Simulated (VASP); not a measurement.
# Na4GeO4 (P-1) in VASP: electric field gradients with r2SCAN

Aim: the electric field gradients of Na4GeO4 with r2SCAN.

Everything below comes from runs of VASP 6.6.1. Logs are shortened: lines on timing, memory, paths and dates and some standing lists are left out, and cuts for length are marked.

## Step 1: The cell of the first run

The typed cell holds 18 atoms: a = 5.658 Å, b = 5.664 Å, c = 8.546 Å, α = 81.35°, β = 71.36°, γ = 68.11°.

## Step 2: Electric field gradients, r2SCAN

Contents of POSCAR:

```
Na4GeO4
1.0
    5.6576261162      0.0000000000      0.0000000000
    2.1117008501      5.2552744373      0.0000000000
    2.7311802168      0.2873508880      8.0925856481
Na Ge O
8 2 8
Direct
    0.9815841400      0.2344992100      0.0637755000
    0.4473864100      0.7399507900      0.1037357300
    0.8922974800      0.7728948900      0.3198484100
    0.2588667900      0.7429437600      0.5129492600
    0.7411332100      0.2570562400      0.4870507400
    0.5526135900      0.2600492100      0.8962642700
    0.0184158600      0.7655007900      0.9362245000
    0.1077025200      0.2271051100      0.6801515900
    0.3428647100      0.2209495900      0.2551950100
    0.6571352900      0.7790504100      0.7448049900
    0.3366311300      0.9706028300      0.8622928900
    0.7965033600      0.5248582100      0.8760125500
    0.2034966400      0.4751417900      0.1239874500
    0.8607728500      0.9700029600      0.6954257400
    0.1392271500      0.0299970400      0.3045742600
    0.6479673900      0.6547035900      0.5713733200
    0.6633688700      0.0293971700      0.1377071100
    0.3520326100      0.3452964100      0.4286266800
```

Contents of INCAR.step1:

```
SYSTEM = Na4GeO4
  ALGO = Normal
  EDIFF = 1E-4
  ENCUT = 520
  GGA = PE
  ISMEAR = -1
  LASPH = .TRUE.
  LCHARG = .FALSE.
  LREAL = Auto
  LWAVE = .TRUE.
  NBANDS = 81
  NELM = 100
  PREC = Accurate
  SIGMA = 0.02
```

Contents of INCAR.step2:

```
SYSTEM = Na4GeO4
  ALGO = Normal
  EDIFF = 1E-8
  ENCUT = 520
  ISIF = 2
  ISMEAR = -1
  ISTART = 1
  LASPH = .TRUE.
  LCHARG = .FALSE.
  LEFG = .TRUE.
  LMIXTAU = .TRUE.
  LREAL = Auto
  LWAVE = .FALSE.
  METAGGA = R2SCAN
  NBANDS = 81
  NELM = 100
  PREC = Accurate
  SIGMA = 0.02
```

Contents of KPOINTS:

```
k-points
0
G
  5 4 3
  0 0 0
```

Potentials or basis: VASP PAW PBE potentials, release 64 (Na_pv, Ge_d, O).

The run is started by

```sh
cat potpaw_PBE.64/Na_pv/POTCAR potpaw_PBE.64/Ge_d/POTCAR potpaw_PBE.64/O/POTCAR > POTCAR
cp INCAR.step1 INCAR
mpirun -np 1 vasp_std > vasp.out
cp INCAR.step2 INCAR
mpirun -np 1 vasp_std > vasp.out
```

OUTCAR:

```text
SYSTEM = Na4GeO4
   EDIFF = 1E-8
   ENCUT = 520
   ISIF = 2
   ISMEAR = -1
   ISTART = 1
   LASPH = .TRUE.
   LREAL = Auto
   METAGGA = R2SCAN
   NELM = 100
   PREC = Accurate

 ion  position               nearest neighbor table
   1  0.982  0.234  0.064-  12 2.32  11 2.36  13 2.37  17 2.37
   2  0.447  0.740  0.104-  15 2.34  13 2.34  12 2.37
   3  0.892  0.773  0.320-  16 2.31  17 2.33  15 2.33  13 2.34
   4  0.259  0.743  0.513-  16 2.27  18 2.29  15 2.31  14 2.31
   5  0.741  0.257  0.487-  18 2.27  16 2.29  14 2.31  15 2.31
   6  0.553  0.260  0.896-  14 2.34  12 2.34  13 2.37
   7  0.018  0.766  0.936-  13 2.32  17 2.36  12 2.37  11 2.37
   8  0.108  0.227  0.680-  18 2.31  11 2.33  14 2.33  12 2.34
   9  0.343  0.221  0.255-  18 1.76  15 1.78  17 1.78  13 1.78
  10  0.657  0.779  0.745-  16 1.76  14 1.78  11 1.78  12 1.78
  11  0.337  0.971  0.862-  10 1.78   8 2.33   1 2.36   7 2.37
  12  0.797  0.525  0.876-  10 1.78   1 2.32   6 2.34   8 2.34   7 2.37   2 2.37
  13  0.203  0.475  0.124-   9 1.78   7 2.32   2 2.34   3 2.34   1 2.37   6 2.37
  14  0.861  0.970  0.695-  10 1.78   5 2.31   4 2.31   8 2.33   6 2.34
  15  0.139  0.030  0.305-   9 1.78   4 2.31   5 2.31   3 2.33   2 2.34
  16  0.648  0.655  0.571-  10 1.76   4 2.27   5 2.29   3 2.31
  17  0.663  0.029  0.138-   9 1.78   3 2.33   7 2.36   1 2.37
  18  0.352  0.345  0.429-   9 1.76   5 2.27   4 2.29   8 2.31

  Warning from LATTYP: Got some problem with cell dimensions!
  Tried to take original basis but could not verify dimensions!
  LATTYP: Found a triclinic cell.
 ALAT       =     6.3396762854
 B/A-ratio  =     2.4057210290
 C/A-ratio  =     0.8933694044
 COS(alpha) =     0.0104795600
 COS(beta)  =     0.5606321732
 COS(gamma) =     0.7077030058

  Lattice vectors:

 A1 = (   3.5459252661,  -5.2552744373,   0.0000000000)
 A2 = (  11.9347315991,  -4.9679235493,   8.0925856481)
 A3 = (  -2.1117008501,  -5.2552744373,   0.0000000000)

Analysis of symmetry for initial positions (statically):
=====================================================================
 Subroutine PRICEL returns:
 Original cell was already a primitive cell.

 Routine SETGRP: Setting up the symmetry group for a
 triclinic supercell.

 Subroutine GETGRP returns: Found  2 space group operations
 (whereof  2 operations were pure point group operations)
 out of a pool of  2 trial point group operations.

The static configuration has the point symmetry S_2 .

Analysis of symmetry for dynamics (positions and initial velocities):
=====================================================================
 Subroutine PRICEL returns:
 Original cell was already a primitive cell.

 Routine SETGRP: Setting up the symmetry group for a
 triclinic supercell.

 Subroutine GETGRP returns: Found  2 space group operations
 (whereof  2 operations were pure point group operations)
 out of a pool of  2 trial point group operations.

The dynamic configuration has the point symmetry S_2 .

 Subroutine INISYM returns: Found  2 space group operations
 (whereof  2 operations are pure point group operations),
 and found     1 'primitive' translations

----------------------------------------------------------------------------------------

                                     Primitive cell

  volume of cell :     240.6118

  direct lattice vectors                    reciprocal lattice vectors
     5.657626116  0.000000000  0.000000000     0.176752578 -0.071023611 -0.057130621
     2.111700850  5.255274437  0.000000000     0.000000000  0.190285020 -0.006756625
     2.731180217  0.287350888  8.092585648     0.000000000  0.000000000  0.123569900

  length of vectors
     5.657626116  5.663672827  8.545867913     0.198871152  0.190404939  0.123569900

  position of ions in fractional coordinates (direct lattice)
     0.981584140  0.234499210  0.063775500
     0.447386410  0.739950790  0.103735730
     0.892297480  0.772894890  0.319848410
     0.258866790  0.742943760  0.512949260
     0.741133210  0.257056240  0.487050740
     0.552613590  0.260049210  0.896264270
[... 10 lines left out ...]
     0.663368870  0.029397170  0.137707110
     0.352032610  0.345296410  0.428626680

[... 102 lines left out ...]
   PSTRESS=    0.0 pullay stress
   NELECT =     132.0000    total number of electrons
   NUPDOWN=      -1.0000    fix difference up-down
   EMIN   =  10.00;   EMAX   =-10.00  energy-range for DOS
   EFERMI =   0.00;   METHOD = LEGACY
   ISMEAR =    -1;   SIGMA  =   0.02  broadening in eV -4-tet -1-fermi 0-gaus
   EFERMI_NEDOS =   21; number of points for ismear=-14 and -15
   IALGO  =     38    algorithm
   IMIX   =      4    mixing-type and parameters
     AMIX     =   0.40;   BMIX     =  1.00
     AMIX_MAG =   1.60;   BMIX_MAG =  1.00
  volume/ion in A,a.u.               =      13.37        90.21
  Fermi-wavevector in a.u.,A,eV,Ry     =   1.340172  2.532558 24.436888  1.796061
  Thomas-Fermi vector in A             =   2.468506
   LORBIT       =      0    0 simple, 1 ext, 2 COOP (PROOUT), +10 PAW based schemes
   METAGGA = R2SCAN    functional components
   LHFCALC =     F    Hartree Fock is set to
   AEXX    =    0.0000 exact exchange contribution
   IVDW    =     0    specifies the selected vdW correction
   LEPSILON=     F    determine dielectric tensor
   LRPA    =     F    only Hartree local field effects (RPA)
 non-spin polarized calculation
  energy-cutoff  :      520.00
  volume of cell :      240.61
 maximum number of plane-waves:      6499
 NGX is ok and might be reduce to    42
   NGX = 21   NGY = 21   NGZ = 31

 number of electron     132.0000014 magnetization

 Free energy of the ion-electron system (eV)
  ---------------------------------------------------
  ext. energy  EPLUGINS =         0.00000000
  ---------------------------------------------------
  free energy    TOTEN  =      -138.14699016 eV

  energy without entropy =     -138.14699016  energy(sigma->0) =     -138.14699016

 E-fermi :   0.8029     XC(G=0):  -9.9774

 val. band max:        0.2651665360   @ k =   0.2000   0.5000   0.3333
 cond. band min:       3.8697993679   @ k =   0.0000   0.0000   0.0000
 fundamental gap:      3.6046328319
 Fermi energy:         0.8029281577

 k-point     1 :       0.0000    0.0000    0.0000
  band No.  band energies     occupation
      1     -22.7941      2.00000
      2     -22.7903      2.00000
      3     -22.7847      2.00000
      4     -22.7830      2.00000
      5     -22.7684      2.00000
      6     -22.7679      2.00000
[... 1933 lines left out ...]
     77      10.2881      0.00000
     78      10.3202      0.00000

 [... further k-points ...]

 [bands above 78 left out]

------------------------ aborting loop because EDIFF is reached ----------------------------------------

  FORCE on cell =-STRESS in cart. coord.  units (eV):
  Direction    XX          YY          ZZ          XY          YZ          ZX
  --------------------------------------------------------------------------------------
  -------------------------------------------------------------------------------------
  Total        0.1217402      0.1521994      0.2244189      0.0358482      0.0132084     -0.0419556
  in kB        0.8106395      1.0134596      1.4943525      0.2387049      0.0879518     -0.2793726
  external PRESSURE =       1.1061506 kB  Pullay stress =       0.0000000 kB

 VOLUME and BASIS-vectors are now :
 -----------------------------------------------------------------------------
  energy-cutoff  :      520.00
  volume of cell :      240.61
      direct lattice vectors                 reciprocal lattice vectors
     5.657626116  0.000000000  0.000000000     0.176752578 -0.071023611 -0.057130621
     2.111700850  5.255274437  0.000000000     0.000000000  0.190285020 -0.006756625
     2.731180217  0.287350888  8.092585648     0.000000000  0.000000000  0.123569900

 POSITION                                       TOTAL-FORCE (eV/Angst)
 -----------------------------------------------------------------------------------
      6.22281      1.25068      0.51611        -0.014250     -0.032533      0.034216
      4.37702      3.91845      0.83949         0.011141      0.011739      0.009555
      7.55397      4.15368      2.58840         0.018501      0.003955     -0.005442
      4.43440      4.05177      4.15109         0.010419     -0.014271     -0.025559
      6.06610      1.49086      3.94150        -0.010419      0.014271      0.025559
      6.12349      1.62417      7.25310        -0.011141     -0.011739     -0.009555
[... 10 lines left out ...]
      4.19127      0.19406      1.11441         0.009251     -0.005100      0.001396
      3.89149      1.93779      3.46870         0.001672      0.003725     -0.001861
 -----------------------------------------------------------------------------------
    total drift:                               -0.000000      0.000000     -0.000000

  FREE ENERGIE OF THE ION-ELECTRON SYSTEM (eV)
  ---------------------------------------------------
  free  energy   TOTEN  =      -138.1469901620 eV

  energy  without entropy=     -138.1469901620  energy(sigma->0) =     -138.14699016

 Electric field gradients (V/A^2)
---------------------------------------------------------------------
 ion       V_xx      V_yy      V_zz      V_xy      V_xz      V_yz
---------------------------------------------------------------------
   1      -7.234     5.049     2.185    -5.279    -3.857     8.307
   2       1.774    -0.243    -1.531    -8.961     6.470   -12.332
   3       5.213     3.614    -8.827     1.746     5.781     4.505
   4      -2.237    -3.556     5.793    10.828    -3.807    -3.293
   5      -2.237    -3.556     5.793    10.828    -3.807    -3.293
   6       1.774    -0.243    -1.531    -8.961     6.470   -12.332
[... 10 lines left out ...]
  17      -2.732     7.009    -4.276   -42.553   -44.014    41.955
  18     -19.968   -21.438    41.406    26.900    43.513    40.717
---------------------------------------------------------------------

 Electric field gradients after diagonalization (V/A^2)
 (convention: |V_zz| > |V_xx| > |V_yy|)
----------------------------------------------------------------------
 ion       V_xx      V_yy      V_zz     asymmetry (V_yy - V_xx)/ V_zz
----------------------------------------------------------------------
   1      -9.274    -4.772    14.047       0.321
   2     -13.446    -5.170    18.616       0.445
   3       9.285     2.511   -11.797       0.574
   4      12.017     1.730   -13.746       0.748
   5      12.017     1.730   -13.746       0.748
   6     -13.446    -5.170    18.616       0.445
[... 10 lines left out ...]
  17     -47.526   -38.299    85.825       0.108
  18     -47.672   -38.268    85.939       0.109
----------------------------------------------------------------------

           NMR quadrupolar parameters

 Cq : quadrupolar parameter    Cq=e*Q*V_zz/h
 eta: asymmetry parameters     (V_yy - V_xx)/ V_zz
 Q  : nuclear electric quadrupole moment in mb (millibarn)
----------------------------------------------------------------------
 ion       Cq(MHz)       eta       Q (mb)
----------------------------------------------------------------------
   1       0.034       0.321       1.000
   2       0.045       0.445       1.000
   3      -0.029       0.574       1.000
   4      -0.033       0.748       1.000
   5      -0.033       0.748       1.000
   6       0.045       0.445       1.000
[... 10 lines left out ...]
  17       0.208       0.108       1.000
  18       0.208       0.109       1.000
----------------------------------------------------------------------
```

It took 37 min on 1 thread of Intel Xeon 6975P-C (Granite Rapids), shared host; peak memory 0.59 GiB.

What came out:

* Free energy: -138.1470 eV
* Pressure: 0.1 GPa
* Largest force: 0.049 eV/Å
* Band gap on the k mesh: 3.60 eV (least direct gap 3.68 eV)
* Largest electric field gradient by atom: Na +14.0, +18.6, -11.8, -13.7 (each value once); Ge -28.0; O +85.8, +83.9, +85.2, +85.9 (each value once) V/Å²

Forces in eV/Å, atoms in the order of the input:
```
Na  -0.014 -0.033  0.034
Na   0.011  0.012  0.010
Na   0.019  0.004 -0.005
Na   0.010 -0.014 -0.026
Na  -0.010  0.014  0.026
Na  -0.011 -0.012 -0.010
Na   0.014  0.033 -0.034
Na  -0.019 -0.004  0.005
Ge   0.000 -0.001  0.011
Ge   0.000  0.001 -0.011
O   -0.009  0.005 -0.001
O    0.004 -0.006  0.015
O   -0.004  0.006 -0.015
O    0.008  0.005 -0.007
O   -0.008 -0.005  0.007
O   -0.002 -0.004  0.002
O    0.009 -0.005  0.001
O    0.002  0.004 -0.002
```

Electric field gradients, principal values (V/Å²):
| atom | least | middle | greatest (by size) |
| --- | --- | --- | --- |
| 1 Na | -4.772 | -9.274 | 14.047 |
| 2 Na | -5.170 | -13.446 | 18.616 |
| 3 Na | 2.511 | 9.285 | -11.797 |
| 4 Na | 1.730 | 12.017 | -13.746 |
| 5 Na | 1.730 | 12.017 | -13.746 |
| 6 Na | -5.170 | -13.446 | 18.616 |
| 7 Na | -4.772 | -9.274 | 14.047 |
| 8 Na | 2.511 | 9.285 | -11.797 |
| 9 Ge | 10.763 | 17.236 | -27.999 |
| 10 Ge | 10.763 | 17.236 | -27.999 |
| 11 O | -38.299 | -47.526 | 85.825 |
| 12 O | -38.419 | -45.529 | 83.947 |
| 13 O | -38.419 | -45.529 | 83.947 |
| 14 O | -39.252 | -45.906 | 85.159 |
| 15 O | -39.252 | -45.906 | 85.159 |
| 16 O | -38.268 | -47.672 | 85.939 |
| 17 O | -38.299 | -47.526 | 85.825 |
| 18 O | -38.268 | -47.672 | 85.939 |

Caveat: without QUAD_EFG the Cq values of the log hold for a quadrupole moment of 1 mb, not for the nuclei; the PAW data sets were made with another functional, which shifts forces and pressure a little.
